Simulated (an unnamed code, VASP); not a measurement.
# Cross-check of WS2 between VASP and the unnamed code, part 2 of 2

Aim: how closely do two programs agree when they are given the same cell, functional and k mesh? Of the first pair: The structure shown is the start of the unnamed-code relaxation below; VASP solves that cell, so the two are compared at the walk's first step.

VASP 6.6.1 and the unnamed code.

So far: Starting point; the unnamed code: relaxation, PBEsol with D3(BJ); VASP: single point, PBEsol with D3(BJ), start cell, pair 1.

### Step 3. VASP: single point, PBEsol with D3(BJ), start cell, pair 1 (continued)

Level of this step: PBEsol with D3(BJ), no spin polarisation; plane waves and PAW (S, W) (VASP).

Numbers of over 12 decimals in the logs are rounded to 6 here.

Parts of OUTCAR (step 3):

```text
ion  position               nearest neighbor table
   1  0.333  0.667  0.586-   3 2.41   3 2.41   3 2.41
   2  0.333  0.667  0.414-   3 2.41   3 2.41   3 2.41
   3  0.000  0.000  0.500-   1 2.41   2 2.41   1 2.41   2 2.41   1 2.41   2 2.41

  LATTYP: Found a hexagonal cell.
 ALAT       =     3.1835160000
 C/A-ratio  =     5.6914819966

 Subroutine GETGRP returns: Found 12 space group operations
 (whereof 12 operations were pure point group operations)

The static configuration has the point symmetry D_3h.

 Found     19 irreducible k-points:

   k-points           NKPTS =     19   k-points in BZ     NKDIM =     19   number of bands    NBANDS=     15

   dimension x,y,z NGX =    24 NGY =   24 NGZ =  140
   dimension x,y,z NGXF=    48 NGYF=   48 NGZF=  280

   ENCUT  =  520.0 eV  38.22 Ry    6.18 a.u.   5.92  5.92 33.69*2*pi/ulx,y,z

   NELECT =      18.0000    total number of electrons

 k-points in reciprocal lattice and weights: Automatic mesh
   0.00000000  0.00000000  0.00000000       0.007
   0.08333333  0.00000000  0.00000000       0.042
   0.16666667 -0.00000000  0.00000000       0.042
   0.25000000 -0.00000000  0.00000000       0.042
   0.33333333 -0.00000000  0.00000000       0.042
   0.41666667 -0.00000000  0.00000000       0.042
   0.50000000 -0.00000000  0.00000000       0.021
   0.08333333  0.08333333  0.00000000       0.042
   0.16666667  0.08333333  0.00000000       0.083
[...]
0.33333333  0.25000000  0.00000000       0.083
   0.33333333  0.33333333  0.00000000       0.014

 average (electrostatic) potential at core
       1 -93.3405       2 -93.3405       3 -47.2799

 E-fermi :  -1.0501

 k-point     1 :       0.0000    0.0000    0.0000
  band No.  band energies     occupation
    ...
      5      -4.8280      2.00000
      6      -3.9832      2.00000
      7      -3.5676      2.00000
      8      -3.5676      2.00000
      9      -1.9485      2.00000
     10       0.9695      0.00000
     11       0.9695      0.00000
     12       1.1645      0.00000
     13       1.1645      0.00000
     14       3.1062      0.00000
    ...

 k-point     2 :       0.0833    0.0000    0.0000
  band No.  band energies     occupation
    ...
      5      -4.7145      2.00000
      6      -4.4215      2.00000
      7      -3.7480      2.00000
      8      -3.3256      2.00000
      9      -2.0109      2.00000
     10       0.8617      0.00000
     11       0.8821      0.00000
     12       1.0580      0.00000
     13       1.1846      0.00000
     14       3.4221      0.00000
    ...

 k-point     3 :       0.1667   -0.0000    0.0000
  band No.  band energies     occupation
    ...
      5      -5.0865      2.00000
      6      -4.4003      2.00000
      7      -4.1688      2.00000
      8      -3.2930      2.00000
      9      -2.2860      2.00000
     10       0.4797      0.00000
     11       0.8245      0.00000
     12       0.8689      0.00000
     13       1.6793      0.00000
     14       3.9152      0.00000
    ...

 Edisp (eV)   -0.73120

  Total      -2.22305    -2.22305    -0.67200     0.00000     0.00000     0.00000
  in kB     -22.39661   -22.39661    -6.77027     0.00000     0.00000     0.00000
  external pressure =      -17.19 kB  Pullay stress =        0.00 kB

  energy-cutoff  :      520.00
  volume of cell :      159.03
      direct lattice vectors                 reciprocal lattice vectors
     3.183516000  0.000000000  0.000000000     0.314118101  0.181356152  0.000000000
    -1.591758000  2.757006000  0.000000000     0.000000000  0.362712305  0.000000000
     0.000000000  0.000000000 18.118924000     0.000000000  0.000000000  0.055190915

 POSITION                                       TOTAL-FORCE (eV/Angst)
 -----------------------------------------------------------------------------------
     -0.00000      1.83800     10.61892         0.000000      0.000000     -0.204144
     -0.00000      1.83800      7.50000         0.000000      0.000000      0.204144
      0.00000      0.00000      9.05946        -0.000000     -0.000000     -0.000000
 -----------------------------------------------------------------------------------
    total drift:                                0.000000     -0.000001     -0.000000

  FREE ENERGIE OF THE ION-ELECTRON SYSTEM (eV)
  ---------------------------------------------------
  free  energy   TOTEN  =       -26.0222654613 eV

  energy  without entropy=      -26.0222654613  energy(sigma->0) =      -26.02226546

 total charge
# of ion       s       p       d       tot
------------------------------------------
    1        1.352   2.342   0.000   3.694
    2        1.352   2.342   0.000   3.694
    3        0.560   0.707   4.269   5.535
--------------------------------------------------
tot          3.264   5.390   4.269  12.922

[... 3 further parts left out ...]
```

This run has no spin polarisation, so a moment on W, if there is one, isn't seen.

### Step 4. Differences

Known differences besides the potentials themselves: the data sets hold 26 valence electrons in the unnamed code (on its default PAW (the set named soft_2) files) and 18 in VASP; the cutoff is 420 eV in the unnamed code and 520 eV in VASP; the unnamed code makes its cores anew for this functional, VASP keeps those of its PBE data sets. Total energies have different zeros and are not compared.

Forces (eV/Å; atoms numbered as in POSCAR):

```
atom       unnamed x, y, z          VASP x, y, z
  S1  0.000, 0.000, -0.175  0.000, 0.000, -0.204
  S2   0.000, 0.000, 0.175   0.000, 0.000, 0.204
  W3   0.000, 0.000, 0.000   0.000, 0.000, 0.000
```

The forces differ by 14 meV/Å r.m.s., which is 14.1 % of the r.m.s. force of 0.096 eV/Å (both taken over all components). Where the cell holds vacuum, a pressure given here is an average over it and none of the material.

### Step 5. The unnamed code: relaxation, PBEsol with D3(BJ)

This run makes the geometry at which the two programs are then compared.

The structure compared here is the end of the unnamed-code relaxation.

This is the run of step 2 again, met here at its other cell.

### Step 6. VASP: single point, PBEsol with D3(BJ), cell relaxed in part, pair 2

The same cell, functional, mesh and smearing now go to VASP, with its own data sets.

File INCAR:

```
SYSTEM = WS2
PREC = Accurate
ENCUT = 600
EDIFF = 1E-06
NELM = 120
ISMEAR = -1
SIGMA = 0.02
LREAL = .FALSE.
ALGO = Normal
GGA = PS
IVDW = 12
NBANDS = 15
LASPH = .TRUE.
LORBIT = 11
LWAVE = .FALSE.
LCHARG = .FALSE.
ISIF = 2
GGA_COMPAT = .FALSE.
EFERMI = MIDGAP
```

File POSCAR:

```
WS2
1.0
    3.1237150876      0.0000000003      0.0000000000
   -1.5618575440      2.7052166199      0.0000000000
    0.0000000000      0.0000000000     18.1189236213
S W
2 1
Direct
    0.3333333333      0.6666666667      0.5867906044
    0.3333333333      0.6666666667      0.4132093956
    0.0000000000      0.0000000000      0.5000000000
```

File KPOINTS:

```
Automatic mesh
0
Gamma
12 12 1
0 0 0
```

The projector-augmented-wave data sets are S and W (PBE family, release 64).

On the command line:

```
mpirun -np 1 vasp_std
```

Log:

```text
[banner, memory and clock lines left out]
running    1 mpi-ranks, on    1 nodes
[...]
[... a notice as in an earlier step ...]

 LDA part: xc-table for (Slater+PW92), standard interpolation
 POSCAR, INCAR and KPOINTS ok, starting setup
[...]
entering main loop
       N       E                     dE             d eps       ncg     rms          rms(c)
DAV:   1     0.131680235990E+03    0.13168E+03   -0.70428E+03   570   0.102E+03
DAV:   2    -0.124053038287E+02   -0.14409E+03   -0.13217E+03   907   0.200E+02
DAV:   3    -0.263422965570E+02   -0.13937E+02   -0.13798E+02   794   0.706E+01
DAV:   4    -0.266219252168E+02   -0.27963E+00   -0.27910E+00   762   0.118E+01
[...]
DAV:  20    -0.253065596118E+02   -0.11405E-04   -0.92380E-07   578   0.287E-03    0.731E-04
DAV:  21    -0.253065613884E+02   -0.17766E-05   -0.10477E-07   586   0.131E-03    0.506E-04
DAV:  22    -0.253065618042E+02   -0.41580E-06   -0.24187E-08   523   0.515E-04
   1 F= -.26065194E+02 E0= -.26065194E+02  d E =-.220352E-22
```

Parts of OUTCAR (step 6):

```text
 Edisp (eV)   -0.75863

  Total      -0.13336    -0.13336    -0.07196    -0.00000    -0.00000     0.00000
  in kB      -1.39551    -1.39551    -0.75301    -0.00000    -0.00000     0.00000
  external pressure =       -1.18 kB  Pullay stress =        0.00 kB

 POSITION                                       TOTAL-FORCE (eV/Angst)
 -----------------------------------------------------------------------------------
     -0.00000      1.80348     10.63201         0.000000      0.000000     -0.016763
     -0.00000      1.80348      7.48691         0.000000      0.000000      0.016763
      0.00000      0.00000      9.05946         0.000000     -0.000000      0.000000
 -----------------------------------------------------------------------------------
    total drift:                                0.000000     -0.000000     -0.000000

  FREE ENERGIE OF THE ION-ELECTRON SYSTEM (eV)
  ---------------------------------------------------
  free  energy   TOTEN  =       -26.0651942267 eV

  energy  without entropy=      -26.0651942267  energy(sigma->0) =      -26.06519423

[... 1 part as in an earlier step ...]

[... 2 further parts left out ...]
[key lines of the parts left out:]
E-fermi :  -0.7502
```

### Step 7. Differences

What differs besides the data sets and the points named for the pairs above, as far as they apply: the data sets hold 26 valence electrons in the unnamed code (on its default PAW (the set named soft_2) files) and 18 in VASP; the cutoff is 420 eV in the unnamed code and 600 eV in VASP; the unnamed code's pressure holds a Pulay correction, VASP's none. Total energies have different zeros and are not compared.

Both answers:

```csv
quantity,unnamed code,VASP,difference
pressure (GPa),-0.01,-0.12,+0.10
gap on the k mesh (eV),1.990,1.987,+0.003
```

The largest component of a force difference here is 14 meV/Å. A gap on the mesh is an upper bound, since the band edges may lie between its points; neither run holds spin-orbit coupling, which can move the band edges of a compound of W. Where the cell holds vacuum, a pressure given here is an average over it and none of the material.

### Step 8. What came out

```json
{"r.m.s. force difference (single point, PBEsol with D3(BJ), start cell, pair 1)": "14 meV/Å", "difference in gap on the k mesh (single point, PBEsol with D3(BJ), cell relaxed in part, pair 2)": "0.0026 eV", "r.m.s. force difference (single point, PBEsol with D3(BJ), cell relaxed in part, pair 2)": "6.7 meV/Å"}
```

In words: The r.m.s. force difference is 14 meV/Å (single point, PBEsol with D3(BJ), start cell, pair 1), beyond the 12 meV/Å picked in this series as the mark of a large difference. The data sets hold unlike numbers of valence electrons (26 in the unnamed code and 18 in VASP), so part of the differences may come from the potentials. What causes the difference of the single point, PBEsol with D3(BJ), start cell, pair 1 pair stays open here. How closely two codes agree says nothing of how well the functional describes the real material.

[Lines on the potential files, build, host, timing and source positions are cut from VASP's logs without a mark.]

[Logs are printed without paths, hosts, clocks, repeated set-up lines and the standing remarks that a program may print on its own settings, such as how far it seeks lower states.]

[Hosts, paths, dates, database ids (printed as entryN), source tags and the programs' standing remarks are cut or masked in the printed files.]

[VASP runs that did not converge can be left out without a line of their own.]
